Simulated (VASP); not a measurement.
# Si (I4_1/amd) in VASP: notebook, part 2 of 2

VASP 6.6.1. Earlier steps stand in the parts before.

### 3 Single point, PBE+D3(BJ)

This run uses another cell than the first one, of 14.77 Å³/atom, 0.998 times its volume.

Input file INCAR:

```
PREC     = Accurate       # precision mode
ENCUT    = 520            # plane-wave cutoff, eV
EDIFF    = 1E-6           # SCF threshold, eV
ISMEAR   = 1              # smearing method
SIGMA    = 0.1            # smearing width, eV
LREAL    = False          # projectors in reciprocal space
LASPH    = True           # aspherical terms in the spheres
NELM     = 100            # most SCF steps
ALGO     = Normal         # electronic algorithm
ISIF     = 2              # what is computed and relaxed
LWAVE    = False          # write WAVECAR
LCHARG   = False          # write CHGCAR
GGA      = PE             # functional
IVDW     = 12             # dispersion correction
NBANDS   = 11             # bands
```

Input file KPOINTS:

```
regular mesh
0
Gamma
  12 12 12
```

Input file POSCAR:

```
Si
1.0
   -2.3884850593      2.3884850593      1.2943085459
    2.3884850593     -2.3884850593      1.2943085459
    2.3884850593      2.3884850593     -1.2943085459
Si
2
Direct
    0.2500000000      0.7500000000      0.5000000000
    0.5000000000      0.5000000000      0.0000000000
```

Potentials or basis: VASP PAW PBE potentials, release 64 (Si).

The run is started by

```console
$ cat potpaw_PBE.64/Si/POTCAR > POTCAR
$ mpirun -np 1 vasp_std > vasp.out
```

OUTCAR:

```text
PREC = Accurate
   ENCUT = 520
   EDIFF = 1E-6
   ISMEAR = 1
   LREAL = False
   LASPH = True
   NELM = 100
   ISIF = 2
   GGA = PE
   IVDW = 12
 IVDW          = 12

 ion  position               nearest neighbor table
   1  0.250  0.750  0.500-   2 2.47   2 2.47   2 2.47   2 2.47   2 3.08   2 3.08   2 3.08   2 3.08

   2  0.500  0.500  0.000-   1 2.47   1 2.47   1 2.47   1 2.47   1 3.08   1 3.08   1 3.08   1 3.08

  LATTYP: Found a body centered tetragonal cell.
 ALAT       =     4.7769701186
 C/A-ratio  =     0.5418951820

  Lattice vectors:

 A1 = (  -2.3884850593,   2.3884850593,   1.2943085459)
 A2 = (   2.3884850593,  -2.3884850593,   1.2943085459)
 A3 = (   2.3884850593,   2.3884850593,  -1.2943085459)

Analysis of symmetry for initial positions (statically):
=====================================================================
 Subroutine PRICEL returns:
 Original cell was already a primitive cell.

 Routine SETGRP: Setting up the symmetry group for a
 body centered tetragonal supercell.

 Subroutine GETGRP returns: Found 16 space group operations
 (whereof  8 operations were pure point group operations)
 out of a pool of 16 trial point group operations.

The static configuration has the point symmetry D_2d.
 The point group associated with its full space group is D_4h.

Analysis of symmetry for dynamics (positions and initial velocities):
=====================================================================
 Subroutine PRICEL returns:
 Original cell was already a primitive cell.

 Routine SETGRP: Setting up the symmetry group for a
 body centered tetragonal supercell.

 Subroutine GETGRP returns: Found 16 space group operations
 (whereof  8 operations were pure point group operations)
 out of a pool of 16 trial point group operations.

The dynamic configuration has the point symmetry D_2d.
 The point group associated with its full space group is D_4h.

 Subroutine INISYM returns: Found 16 space group operations
 (whereof  8 operations are pure point group operations),
 and found     1 'primitive' translations

----------------------------------------------------------------------------------------

                                     Primitive cell

  volume of cell :      29.5354

  direct lattice vectors                    reciprocal lattice vectors
    -2.388485059  2.388485059  1.294308546     0.000000000  0.209337713  0.386306651
     2.388485059 -2.388485059  1.294308546     0.209337713  0.000000000  0.386306651
     2.388485059  2.388485059 -1.294308546     0.209337713  0.209337713  0.000000000

  length of vectors
     3.617313419  3.617313419  3.617313419     0.439380367  0.439380367  0.296048233

  position of ions in fractional coordinates (direct lattice)
     0.250000000  0.750000000  0.500000000
     0.500000000  0.500000000  0.000000000

  ion indices of the primitive-cell ions
   primitive index   ion index
                 1           1
                 2           2

----------------------------------------------------------------------------------------

 KPOINTS: regular mesh

Automatic generation of k-mesh.
 Grid dimensions read from file:
[... 27 lines left out ...]
  0.416667 -0.000000  0.000000      8.000000
[... 16 lines left out ...]
  0.500000  0.166667  0.000000     16.000000
 -0.416667  0.166667 -0.000000     16.000000
 [... further k-points ...]
   k-points           NKPTS =    163   k-points in BZ     NKDIM =    163   number of bands    NBANDS=     11
   number of dos      NEDOS =    301   number of ions     NIONS =      2
   total plane-waves  NPLWV =  21952
   dimension x,y,z NGX =    28 NGY =   28 NGZ =   28
   dimension x,y,z NGXF=    56 NGYF=   56 NGZF=   56
   ions per type =               2
   NGX,Y,Z   is equivalent  to a cutoff of  12.87, 12.87, 12.87 a.u.
   NGXF,Y,Z  is equivalent  to a cutoff of  25.74, 25.74, 25.74 a.u.
 SYSTEM =  unknown system
   PREC   = accura    normal or accurate (medium, high low for compatibility)
   ISTART =      0    job   : 0-new  1-cont  2-samecut
   ICHARG =      2    charge: 1-file 2-atom 10-const
   ISPIN  =      1    spin polarized calculation?
   LNONCOLLINEAR =      F non collinear calculations
   LSORBIT =      F    spin-orbit coupling
   LASPH  =      T    aspherical Exc in radial PAW
   ENCUT  =  520.0 eV  38.22 Ry    6.18 a.u.   6.73  6.73  6.73*2*pi/ulx,y,z
   NELM   =    100;   NELMIN=  2; NELMDL= -5     # of ELM steps
   EDIFF  = 0.1E-05   stopping-criterion for ELM
   LREAL  =      F    real-space projection
   EDIFFG = 0.1E-04   stopping-criterion for IOM
   NSW    =      0    number of steps for IOM
   IBRION =     -1    ionic relax: 0-MD 1-quasi-New 2-CG
   NFREE  =      0    steps in history (QN), initial steepest desc. (CG)
   ISIF   =      2    stress and relaxation
   ISYM   =      2    0-nonsym 1-usesym 2-fastsym
   POTIM  = 0.5000    time-step for ionic-motion
   TEBEG  =    0.0;   TEEND  =   0.0 temperature during run
   PSTRESS=    0.0 pullay stress
   NELECT =       8.0000    total number of electrons
   NUPDOWN=      -1.0000    fix difference up-down
   EMIN   =  10.00;   EMAX   =-10.00  energy-range for DOS
   EFERMI =   0.00;   METHOD = LEGACY
   ISMEAR =     1;   SIGMA  =   0.10  broadening in eV -4-tet -1-fermi 0-gaus
   EFERMI_NEDOS =   21; number of points for ismear=-14 and -15
   IALGO  =     38    algorithm
   IMIX   =      4    mixing-type and parameters
     AMIX     =   0.40;   BMIX     =  1.00
     AMIX_MAG =   1.60;   BMIX_MAG =  1.00
  volume/ion in A,a.u.               =      14.77        99.66
  Fermi-wavevector in a.u.,A,eV,Ry     =   1.059231  2.001656 15.265323  1.121970
  Thomas-Fermi vector in A             =   2.194569
   LORBIT       =      0    0 simple, 1 ext, 2 COOP (PROOUT), +10 PAW based schemes
   GGA     = PE    functional components
   LHFCALC =     F    Hartree Fock is set to
   AEXX    =    0.0000 exact exchange contribution
   IVDW    =    12    specifies the selected vdW correction
   LEPSILON=     F    determine dielectric tensor
   LRPA    =     F    only Hartree local field effects (RPA)
 non-spin polarized calculation
 Methfessel and Paxton  Order N= 1 SIGMA  =   0.10
  energy-cutoff  :      520.00
  volume of cell :       29.54
 maximum number of plane-waves:       808
   NGX = 13   NGY = 13   NGZ = 13

 number of electron       7.9999999 magnetization

 Free energy of the ion-electron system (eV)
  ---------------------------------------------------
  ext. energy  EPLUGINS =         0.00000000
  ---------------------------------------------------
  free energy    TOTEN  =       -10.25563794 eV

  energy without entropy =      -10.25527933  energy(sigma->0) =      -10.25551840

 E-fermi :   9.6470     XC(G=0): -11.0340

 val. band max:        9.6323658238   @ k =   0.3333   0.2500   0.0000
 cond. band min:       9.6562926929   @ k =   0.1667  -0.0000   0.0000
 fundamental gap:      0.0239268691
 Fermi energy:         9.6470131256

 k-point     1 :       0.0000    0.0000    0.0000
  band No.  band energies     occupation
      1      -4.4640      2.00000
      2       6.8931      2.00000
      3       6.8931      2.00000
      4       7.3522      2.00000
      5      10.9418     -0.00000
      6      17.2794      0.00000
      7      18.5423      0.00000
      8      18.5423      0.00000
      9      19.5395      0.00000
     10      19.7210      0.00000
     11      20.5815      0.00000
[... 309 lines left out ...]
 k-point    24 :      -0.4167    0.1667   -0.0000
  band No.  band energies     occupation
      1      -1.8682      2.00000
      2       3.1541      2.00000
      3       7.1820      2.00000
      4       9.3443      2.00016
      5      11.4458     -0.00000
      6      13.3008      0.00000
      7      13.6328      0.00000
      8      16.5107      0.00000
      9      17.8013      0.00000
     10      19.0267      0.00000
     11      20.4262      0.00000

 [... further k-points ...]

------------------------ aborting loop because EDIFF is reached ----------------------------------------

 Edisp (eV)   -0.84367

 E8    (eV) :    -0.3461

  FORCE on cell =-STRESS in cart. coord.  units (eV):
  Direction    XX          YY          ZZ          XY          YZ          ZX
  --------------------------------------------------------------------------------------
  -------------------------------------------------------------------------------------
  Total      -0.01632    -0.01632    -0.00740     0.00000     0.00000     0.00000
  in kB      -0.88534    -0.88534    -0.40125     0.00000     0.00000     0.00000
  external pressure =       -0.72 kB  Pullay stress =        0.00 kB

 VOLUME and BASIS-vectors are now :
 -----------------------------------------------------------------------------
  energy-cutoff  :      520.00
  volume of cell :       29.54
      direct lattice vectors                 reciprocal lattice vectors
    -2.388485059  2.388485059  1.294308546     0.000000000  0.209337713  0.386306651
     2.388485059 -2.388485059  1.294308546     0.209337713  0.000000000  0.386306651
     2.388485059  2.388485059 -1.294308546     0.209337713  0.209337713  0.000000000

 POSITION                                       TOTAL-FORCE (eV/Angst)
 -----------------------------------------------------------------------------------
      2.38849      0.00000      0.64715         0.000000      0.000000      0.000000
      0.00000      0.00000      1.29431        -0.000000     -0.000000     -0.000000
 -----------------------------------------------------------------------------------
    total drift:                                0.000000      0.000000      0.000000

  FREE ENERGIE OF THE ION-ELECTRON SYSTEM (eV)
  ---------------------------------------------------
  free  energy   TOTEN  =       -11.0993059942 eV

  energy  without entropy=      -11.0989473849  energy(sigma->0) =      -11.09918646
```

Wall time 36 s (1 thread of Intel Xeon 6975P-C (Granite Rapids), shared host); peak memory 0.18 GiB.

Results:

```
Free energy                : -11.0993 eV
Pressure                   : -0.1 GPa
Band gap on the k mesh     : zero (band 4 reaches 11.53 eV, above the bottom of band 5 at 5.15 eV)
Dispersion energy per atom : -0.422 eV
```

Caveat: pairwise dispersion overbinds metals, which lowers pressure and volume.

### 4 Single point, RPBE

This run uses another cell than the first one, of 15.56 Å³/atom, 1.051 times its volume.

Input file INCAR:

```
PREC = Accurate
ENCUT = 520
EDIFF = 1E-7
ISMEAR = 1
SIGMA = 0.1
LREAL = False
LASPH = True
NELM = 60
ALGO = Normal
ISIF = 2
LWAVE = False
LCHARG = False
GGA = RP
NBANDS = 11
```

KPOINTS is that of step 3.

Input file POSCAR:

```
Si
1.0
   -2.4286284336      2.4286284336      1.3186966640
    2.4286284336     -2.4286284336      1.3186966640
    2.4286284336      2.4286284336     -1.3186966640
Si
2
Direct
    0.2500000000      0.7500000000      0.5000000000
    0.5000000000      0.5000000000      0.0000000000
```

The run is started by

```console
$ cat potpaw_PBE.64/Si/POTCAR > POTCAR
$ mpirun -np 1 vasp_std > vasp.out
```

Wall time 40 s (1 thread of Intel Xeon 6975P-C (Granite Rapids), shared host); peak memory 0.17 GiB.

The run converged. Its results:

```
Free energy            : -9.6834 eV
Pressure               : -0.3 GPa
Band gap on the k mesh : zero (band 4 reaches 10.84 eV, above the bottom of band 5 at 4.77 eV)
```

Levels at points of the mesh, in eV from the Fermi level:
| k point | band 2 | band 3 | band 4 | band 5 | band 6 | band 7 |
| --- | --- | --- | --- | --- | --- | --- |
| (0.00, 0.00, 0.00) | -2.63 | -2.63 | -2.39 | 1.49 | 7.44 | 8.54 |
| (0.50, 0.00, 0.00) | -6.67 | -2.24 | -1.68 | -1.62 | 1.11 | 4.30 |
| (0.50, 0.50, 0.00) | -10.64 | 0.14 | 0.14 | 2.24 | 2.24 | 8.50 |
| (0.50, 0.50, 0.50) | -8.40 | -6.75 | -6.75 | 6.02 | 6.02 | 12.42 |

Caveat: the PAW data sets were made with another functional, which shifts forces and pressure a little.

### 5 Summary

```tsv
level	cell	gap on the mesh (eV)	pressure (GPa)
PBE+D4	a = 3.620 Å, angles 97.4, 97.4, 138.1°, 2 atoms	none	-0.1
PBE+D3(BJ)	a = 3.617 Å, angles 97.4, 97.4, 138.1°, 2 atoms	none	-0.1
RPBE	a = 3.679 Å, angles 97.4, 97.4, 138.0°, 2 atoms	none	-0.3
```

Alike in all rows: task single point; potentials or basis VASP PAW PBE potentials, release 64 (Si); no spin polarisation; k mesh 12 × 12 × 12; cutoff (eV) 520; smearing methfessel-paxton 0.1 eV.

Caveats: pairwise dispersion overbinds metals, which lowers pressure and volume (some runs); the PAW data sets were made with another functional, which shifts forces and pressure a little (some runs).

Absolute energies hang on the potentials; compare differences alone.
